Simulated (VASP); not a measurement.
# PbO2 in VASP: notebook, part 2 of 2

VASP 6.6.1. Earlier steps stand in the parts before.

**3. Single point, LDA**

Contents of INCAR:

```
PREC = Accurate ; ENCUT = 520
EDIFF = 1E-6 ; ISMEAR = 0
SIGMA = 0.01 ; LREAL = F
LASPH = T ; NELM = 120
ALGO = Normal ; ISIF = 2
LWAVE = F ; LCHARG = F
NBANDS = 35 ; GGA_COMPAT = F
```

Contents of KPOINTS:

```
Automatic mesh
0
Gamma
  2 2 4
```

Contents of POSCAR:

```
PbO2
1.0
    4.9577000000      0.0000000000      0.0000000000
    0.0000000000      4.9577000000      0.0000000000
    0.0000000000      0.0000000000      3.3879000000
Pb O
2 4
Direct
    0.0021227585     -0.0032567521      0.0002222616
    0.4962448313      0.5050454848      0.5034481537
    0.3085227021      0.3048068661     -0.0014702323
    0.1945581621      0.7880236803      0.5011163257
    0.7006301309      0.7039244004      0.0068198589
    0.8050535531      0.1861798818      0.4922603973
```

Potentials or basis: VASP PAW LDA potentials, release 64 (Pb_d, O).

Launch:

```
$ cat potpaw_LDA.64/Pb_d/POTCAR potpaw_LDA.64/O/POTCAR > POTCAR
$ mpirun -np 1 vasp_std > vasp.out
```

OUTCAR:

```text
PREC = Accurate
   ENCUT = 520
   EDIFF = 1E-6
   ISMEAR = 0
   LREAL = F
   LASPH = T
   NELM = 120
   ISIF = 2

 ion  position               nearest neighbor table
   1  0.002  0.997  0.000-   5 2.08   6 2.15   3 2.15   6 2.19   4 2.20   4 2.20   2 3.84   2 3.85
                             2 3.88   2 3.89   2 3.90   2 3.91   2 3.93   2 3.94
   2  0.496  0.505  0.503-   4 2.05   3 2.16   3 2.19   5 2.20   6 2.20   5 2.22   1 3.84   1 3.85
                             1 3.88   1 3.89   1 3.90   1 3.91   1 3.93   1 3.94
   3  0.309  0.305  0.999-   1 2.15   2 2.16   2 2.19
   4  0.195  0.788  0.501-   2 2.05   1 2.20   1 2.20
   5  0.701  0.704  0.007-   1 2.08   2 2.20   2 2.22
   6  0.805  0.186  0.492-   1 2.15   1 2.19   2 2.20

  LATTYP: Found a simple tetragonal cell.
 ALAT       =     4.9577000000
 C/A-ratio  =     0.6833612361

  Lattice vectors:

 A1 = (   4.9577000000,   0.0000000000,   0.0000000000)
 A2 = (   0.0000000000,   4.9577000000,   0.0000000000)
 A3 = (   0.0000000000,   0.0000000000,   3.3879000000)

Analysis of symmetry for initial positions (statically):
=====================================================================
 Subroutine PRICEL returns:
 Original cell was already a primitive cell.

 Routine SETGRP: Setting up the symmetry group for a
 simple tetragonal supercell.

 Subroutine GETGRP returns: Found  1 space group operations
 (whereof  1 operations were pure point group operations)
 out of a pool of 16 trial point group operations.

The static configuration has the point symmetry C_1 .

Analysis of symmetry for dynamics (positions and initial velocities):
=====================================================================
 Subroutine PRICEL returns:
 Original cell was already a primitive cell.

 Routine SETGRP: Setting up the symmetry group for a
 simple tetragonal supercell.

 Subroutine GETGRP returns: Found  1 space group operations
 (whereof  1 operations were pure point group operations)
 out of a pool of 16 trial point group operations.

The dynamic configuration has the point symmetry C_1 .

 Subroutine INISYM returns: Found  1 space group operations
 (whereof  1 operations are pure point group operations),
 and found     1 'primitive' translations

----------------------------------------------------------------------------------------

                                     Primitive cell

  volume of cell :      83.2705

  direct lattice vectors                    reciprocal lattice vectors
     4.957700000  0.000000000  0.000000000     0.201706436  0.000000000  0.000000000
     0.000000000  4.957700000  0.000000000     0.000000000  0.201706436  0.000000000
     0.000000000  0.000000000  3.387900000     0.000000000  0.000000000  0.295168098

  length of vectors
     4.957700000  4.957700000  3.387900000     0.201706436  0.201706436  0.295168098

  position of ions in fractional coordinates (direct lattice)
     0.002122759  0.996743248  0.000222262
     0.496244831  0.505045485  0.503448154
     0.308522702  0.304806866  0.998529768
     0.194558162  0.788023680  0.501116326
[... 41 lines left out ...]
  0.500000  0.000000  0.000000      1.000000
  0.000000  0.500000  0.000000      1.000000
  0.500000  0.500000  0.000000      1.000000
  0.000000  0.000000  0.250000      2.000000
  0.500000  0.000000  0.250000      2.000000
  0.000000  0.500000  0.250000      2.000000
  0.500000  0.500000  0.250000      2.000000
  0.000000  0.000000  0.500000      1.000000
  0.500000  0.000000  0.500000      1.000000
  0.000000  0.500000  0.500000      1.000000
  0.500000  0.500000  0.500000      1.000000
   k-points           NKPTS =     12   k-points in BZ     NKDIM =     12   number of bands    NBANDS=     35
   number of dos      NEDOS =    301   number of ions     NIONS =      6
   total plane-waves  NPLWV =  44800
   dimension x,y,z NGX =    40 NGY =   40 NGZ =   28
   dimension x,y,z NGXF=    80 NGYF=   80 NGZF=   56
   ions per type =               2   4
   NGX,Y,Z   is equivalent  to a cutoff of  13.41, 13.41, 13.74 a.u.
   NGXF,Y,Z  is equivalent  to a cutoff of  26.83, 26.83, 27.48 a.u.
 SYSTEM =  unknown system
   PREC   = accura    normal or accurate (medium, high low for compatibility)
   ISTART =      0    job   : 0-new  1-cont  2-samecut
   ICHARG =      2    charge: 1-file 2-atom 10-const
   ISPIN  =      1    spin polarized calculation?
   LNONCOLLINEAR =      F non collinear calculations
   LSORBIT =      F    spin-orbit coupling
   LASPH  =      T    aspherical Exc in radial PAW
   ENCUT  =  520.0 eV  38.22 Ry    6.18 a.u.   9.22  9.22  6.30*2*pi/ulx,y,z
   NELM   =    120;   NELMIN=  2; NELMDL= -5     # of ELM steps
   EDIFF  = 0.1E-05   stopping-criterion for ELM
   LREAL  =      F    real-space projection
   EDIFFG = 0.1E-04   stopping-criterion for IOM
   NSW    =      0    number of steps for IOM
   IBRION =     -1    ionic relax: 0-MD 1-quasi-New 2-CG
   NFREE  =      0    steps in history (QN), initial steepest desc. (CG)
   ISIF   =      2    stress and relaxation
   ISYM   =      2    0-nonsym 1-usesym 2-fastsym
   POTIM  = 0.5000    time-step for ionic-motion
   TEBEG  =    0.0;   TEEND  =   0.0 temperature during run
   PSTRESS=    0.0 pullay stress
   NELECT =      52.0000    total number of electrons
   NUPDOWN=      -1.0000    fix difference up-down
   EMIN   =  10.00;   EMAX   =-10.00  energy-range for DOS
   EFERMI =   0.00;   METHOD = LEGACY
   ISMEAR =     0;   SIGMA  =   0.01  broadening in eV -4-tet -1-fermi 0-gaus
   EFERMI_NEDOS =   21; number of points for ismear=-14 and -15
   IALGO  =     38    algorithm
   IMIX   =      4    mixing-type and parameters
     AMIX     =   0.40;   BMIX     =  1.00
     AMIX_MAG =   1.60;   BMIX_MAG =  1.00
  volume/ion in A,a.u.               =      13.88        93.66
  Fermi-wavevector in a.u.,A,eV,Ry     =   1.399305  2.644302 26.640933  1.958053
  Thomas-Fermi vector in A             =   2.522377
   LORBIT       =      0    0 simple, 1 ext, 2 COOP (PROOUT), +10 PAW based schemes
   GGA     = CA    functional components
   LHFCALC =     F    Hartree Fock is set to
   AEXX    =    0.0000 exact exchange contribution
   IVDW    =     0    specifies the selected vdW correction
   LEPSILON=     F    determine dielectric tensor
   LRPA    =     F    only Hartree local field effects (RPA)
 non-spin polarized calculation
 Gauss-broadening in eV      SIGMA  =   0.01
  energy-cutoff  :      520.00
  volume of cell :       83.27
 maximum number of plane-waves:      2262
 NGX is ok and might be reduce to    40
   NGX = 19   NGY = 19   NGZ = 13

 number of electron      52.0000005 magnetization

 Free energy of the ion-electron system (eV)
  ---------------------------------------------------
  ext. energy  EPLUGINS =         0.00000000
  ---------------------------------------------------
  free energy    TOTEN  =       -36.57917847 eV

  energy without entropy =      -36.57917847  energy(sigma->0) =      -36.57917847

 E-fermi :   3.9809     XC(G=0): -11.2684

 val. band max:        3.9367466128   @ k =   0.5000   0.0000   0.5000
 cond. band min:       4.2023086573   @ k =   0.0000   0.0000   0.0000
 fundamental gap:      0.2655620444
 Fermi energy:         3.9808718618

 k-point     1 :       0.0000    0.0000    0.0000
  band No.  band energies     occupation
      1     -14.0376      2.00000
      2     -13.9371      2.00000
      3     -12.2499      2.00000
      4     -12.1769      2.00000
      5     -11.3488      2.00000
      6     -11.1179      2.00000
[... 445 lines left out ...]
     34      13.9222      0.00000
     35      17.0914      0.00000

------------------------ aborting loop because EDIFF is reached ----------------------------------------

  FORCE on cell =-STRESS in cart. coord.  units (eV):
  Direction    XX          YY          ZZ          XY          YZ          ZX
  --------------------------------------------------------------------------------------
  -------------------------------------------------------------------------------------
  Total        0.5015763      0.3242752      0.1673568     -0.1809701      0.0061283     -0.2333848
  in kB        9.6506493      6.2392624      3.2200517     -3.4819803      0.1179119     -4.4904721
  external PRESSURE =       6.3699878 kB  Pullay stress =       0.0000000 kB

 VOLUME and BASIS-vectors are now :
 -----------------------------------------------------------------------------
  energy-cutoff  :      520.00
  volume of cell :       83.27
      direct lattice vectors                 reciprocal lattice vectors
     4.957700000  0.000000000  0.000000000     0.201706436  0.000000000  0.000000000
     0.000000000  4.957700000  0.000000000     0.000000000  0.201706436  0.000000000
     0.000000000  0.000000000  3.387900000     0.000000000  0.000000000  0.295168098

 POSITION                                       TOTAL-FORCE (eV/Angst)
 -----------------------------------------------------------------------------------
      0.01052      4.94155      0.00075         0.423063      0.370694     -0.192287
      2.46023      2.50386      1.70563         1.215489     -0.759752     -0.062475
      1.52956      1.51114      3.38292         0.068112     -0.053594      0.101317
      0.96456      3.90678      1.69773        -0.851578      1.041687      0.000926
      3.47351      3.48985      0.02310        -0.782734     -0.872743     -0.131309
      3.99121      0.92302      1.66773        -0.072353      0.273709      0.283828
 -----------------------------------------------------------------------------------
    total drift:                               -0.000538      0.000213     -0.000056

  FREE ENERGIE OF THE ION-ELECTRON SYSTEM (eV)
  ---------------------------------------------------
  free  energy   TOTEN  =       -36.5791784715 eV

  energy  without entropy=      -36.5791784715  energy(sigma->0) =      -36.57917847
```

OSZICAR:

```text
N       E                     dE             d eps       ncg     rms          rms(c)
DAV:   1     0.670862597117E+03    0.67086E+03   -0.26247E+04   840   0.179E+03
DAV:   2     0.483533500878E+02   -0.62251E+03   -0.59207E+03   908   0.495E+02
DAV:   3    -0.377357088939E+02   -0.86089E+02   -0.83973E+02  1018   0.203E+02
DAV:   4    -0.420037270263E+02   -0.42680E+01   -0.42244E+01  1064   0.472E+01
DAV:   5    -0.421528967129E+02   -0.14917E+00   -0.14900E+00  1072   0.920E+00    0.137E+01
DAV:   6    -0.367066938202E+02    0.54462E+01   -0.18419E+01  1286   0.506E+01    0.438E+00
DAV:   7    -0.366625767987E+02    0.44117E-01   -0.16997E+00  1031   0.992E+00    0.260E+00
DAV:   8    -0.366029129008E+02    0.59664E-01   -0.40286E-01  1313   0.564E+00    0.107E+00
DAV:   9    -0.365801639827E+02    0.22749E-01   -0.41687E-02  1279   0.269E+00    0.364E-01
DAV:  10    -0.365790764872E+02    0.10875E-02   -0.15773E-02  1290   0.101E+00    0.899E-02
DAV:  11    -0.365791842322E+02   -0.10774E-03   -0.10537E-03  1154   0.262E-01    0.379E-02
DAV:  12    -0.365791805004E+02    0.37318E-05   -0.40689E-05  1168   0.607E-02    0.184E-02
DAV:  13    -0.365791785921E+02    0.19083E-05   -0.15696E-05  1152   0.311E-02    0.895E-03
DAV:  14    -0.365791784715E+02    0.12059E-06   -0.26718E-06   880   0.109E-02
   1 F= -.36579178E+02 E0= -.36579178E+02  d E =-.123432E-11
```

Wall time 52 s (1 thread of Intel Xeon 8481C, shared host); peak memory 0.18 GiB.

Results:

| Item | Value |
| --- | --- |
| Free energy | -36.5792 eV |
| Pressure | 0.6 GPa |
| Largest force | 1.435 eV/Å |
| Band gap on the k mesh | 0.27 eV (least direct gap 0.66 eV) |

Forces in eV/Å, atoms in the order of the input:
```
Pb   0.423  0.371 -0.192
Pb   1.215 -0.760 -0.062
O    0.068 -0.054  0.101
O   -0.852  1.042  0.001
O   -0.783 -0.873 -0.131
O   -0.072  0.274  0.284
```

Levels at points of the mesh, in eV from the valence-band top:
```csv
k point,band 22,band 23,band 24,band 25,band 26,band 27,band 28,band 29,band 30,band 31
"(0.00, 0.00, 0.00)",-0.47,-0.46,-0.44,-0.43,-0.40,0.27,4.65,5.90,5.95,9.53
"(0.50, 0.00, 0.00)",-1.26,-0.52,-0.48,-0.26,-0.14,2.74,2.78,6.64,6.67,9.95
"(0.00, 0.50, 0.00)",-1.25,-0.55,-0.45,-0.20,-0.18,2.72,2.77,6.59,6.60,9.92
"(0.50, 0.50, 0.00)",-1.57,-0.51,-0.50,-0.33,-0.31,3.22,3.27,6.92,6.94,10.37
"(0.00, 0.00, 0.50)",-1.97,-1.04,-0.99,-0.63,-0.61,3.90,3.98,8.82,8.91,9.71
"(0.50, 0.00, 0.50)",-0.89,-0.68,-0.63,-0.02,0.00,4.18,4.35,7.42,7.47,10.04
"(0.00, 0.50, 0.50)",-0.95,-0.63,-0.62,-0.02,-0.01,4.24,4.28,7.48,7.49,10.00
"(0.50, 0.50, 0.50)",-1.48,-0.50,-0.48,-0.36,-0.33,2.83,2.87,8.49,8.50,9.78
```

Caveat: the k points lie up to 0.63 Å⁻¹ apart; spin-orbit coupling is left out, which moves the levels of the heavy elements; forces of over 1 eV/Å act on the atoms, so gaps and moduli don't describe the material at rest. A k mesh can miss the band edges.

**4. Molecular dynamics, LDA**

Contents of INCAR:

```
SYSTEM = PbO2
PREC     = Normal         ! precision mode
ENCUT    = 440            ! plane-wave cutoff, eV
EDIFF    = 1E-5           ! SCF threshold, eV
ISMEAR   = 0              ! smearing method
SIGMA    = 0.01           ! smearing width, eV
LREAL    = .FALSE.        ! projectors in reciprocal space
LASPH    = .TRUE.         ! aspherical terms in the spheres
NELM     = 120            ! most SCF steps
ALGO     = Normal         ! electronic algorithm
ISIF     = 2              ! what is computed and relaxed
LWAVE    = .FALSE.        ! write WAVECAR
LCHARG   = .FALSE.        ! write CHGCAR
GGA      = CA             ! functional
NBANDS   = 35             ! bands
IBRION   = 0              ! ionic algorithm
NSW      = 25             ! ionic steps
POTIM    = 2.0            ! step
TEBEG    = 300.0        
TEEND    = 300.0        
ISYM     = 0            
NELMIN   = 4            
RANDOM_SEED= 519 0 0      
MDALGO   = 3            
LANGEVIN_GAMMA= 10 10        
GGA_COMPAT= .FALSE.      
MAXMIX   = 40
```

Contents of KPOINTS:

```
regular mesh
0
G
  2 2 4
  0 0 0
```

Contents of POSCAR:

```
PbO2
1.0
    4.9577000000      0.0000000000      0.0000000000
    0.0000000000      4.9577000000      0.0000000000
    0.0000000000      0.0000000000      3.3879000000
Pb O
2 4
Direct
    0.0000000000      0.0000000000      0.0000000000
    0.5000000000      0.5000000000      0.5000000000
    0.3072000000      0.3072000000      0.0000000000
    0.1928000000      0.8072000000      0.5000000000
    0.6928000000      0.6928000000      0.0000000000
    0.8072000000      0.1928000000      0.5000000000
```

Launch:

```
$ cat potpaw_LDA.64/Pb_d/POTCAR potpaw_LDA.64/O/POTCAR > POTCAR
$ mpirun -np 1 vasp_std > vasp.out
```

It took 2.1 min on 1 thread of Intel Xeon (Emerald Rapids), shared host; peak memory 0.18 GiB.

Step by step:
| step | potential energy change (eV) | largest force (eV/Å) | pressure (GPa) | volume (Å³) | temperature (K) |
| --- | --- | --- | --- | --- | --- |
| 1 | 0.0000 | 0.0239 | -1.06 | 83.27 | 302 |
| 2 | 0.0033 | 0.2263 | -0.86 | 83.27 | 288 |
| 3 | 0.0106 | 0.3909 | -0.70 | 83.27 | 253 |
| 4 | 0.0199 | 0.5186 | -0.62 | 83.27 | 226 |
| 5 | 0.0286 | 0.5864 | -0.58 | 83.27 | 213 |
| 6 | 0.0362 | 0.5594 | -0.57 | 83.27 | 228 |
| 7 | 0.0466 | 0.6185 | -0.53 | 83.27 | 236 |
| 8 | 0.0559 | 0.7064 | -0.55 | 83.27 | 228 |
| 9 | 0.0633 | 0.7829 | -0.57 | 83.27 | 218 |
| 10 | 0.0669 | 0.8240 | -0.66 | 83.27 | 203 |
| 11 | 0.0731 | 0.8816 | -0.72 | 83.27 | 198 |
| 12 | 0.0776 | 0.9287 | -0.79 | 83.27 | 200 |
| 13 | 0.0823 | 0.9659 | -0.88 | 83.27 | 193 |
| 14 | 0.0871 | 1.0104 | -0.93 | 83.27 | 172 |
| 15 | 0.0908 | 1.0750 | -0.98 | 83.27 | 151 |
| 16 | 0.0934 | 1.1389 | -1.02 | 83.27 | 150 |
| 17 | 0.0928 | 1.2053 | -1.03 | 83.27 | 157 |
| 18 | 0.0903 | 1.2357 | -1.03 | 83.27 | 164 |
| 19 | 0.0908 | 1.2999 | -1.03 | 83.27 | 190 |
| 20 | 0.0929 | 1.3797 | -0.96 | 83.27 | 201 |
| 21 | 0.0955 | 1.4390 | -0.89 | 83.27 | 190 |
| 22 | 0.0971 | 1.4707 | -0.80 | 83.27 | 193 |
| 23 | 0.1020 | 1.5100 | -0.70 | 83.27 | 205 |
| 24 | 0.1062 | 1.5375 | -0.63 | 83.27 | 220 |
| 25 | 0.1109 | 1.5863 | -0.54 | 83.27 | 237 |

Caveat: the k points lie up to 0.63 Å⁻¹ apart; the cutoff is under 1.25 times the usual one of these potentials, so pressure, stress and relaxed cells hold a basis-set (Pulay) error; spin-orbit coupling is left out, which moves the levels of the heavy elements.

**5. Overview**

| task | cell | cutoff (eV) | gap on the mesh (eV) | pressure (GPa) | largest force (eV/Å) |
| --- | --- | --- | --- | --- | --- |
| single point | as given, atomic positions A | 520 | 0.24 | 0.9 | 0.87 |
| single point | as given, atomic positions B | 520 | 0.27 | 0.6 | 1.43 |
| molecular dynamics | as given, atomic positions C | 440 | - | - | - |

Alike in all rows: level LDA; potentials or basis VASP PAW LDA potentials, release 64 (Pb_d, O); no spin polarisation; k mesh 2 × 2 × 4; smearing gaussian 0.01 eV.

Caveats: all runs use coarse meshes; spin-orbit coupling is left out, which moves the levels of the heavy elements; forces of over 1 eV/Å act on the atoms, so gaps and moduli don't describe the material at rest (at least some runs); the cutoff is under 1.25 times the usual one of these potentials, so pressure, stress and relaxed cells hold a basis-set (Pulay) error (at least some runs).

Absolute energies hang on the potentials; compare differences alone.
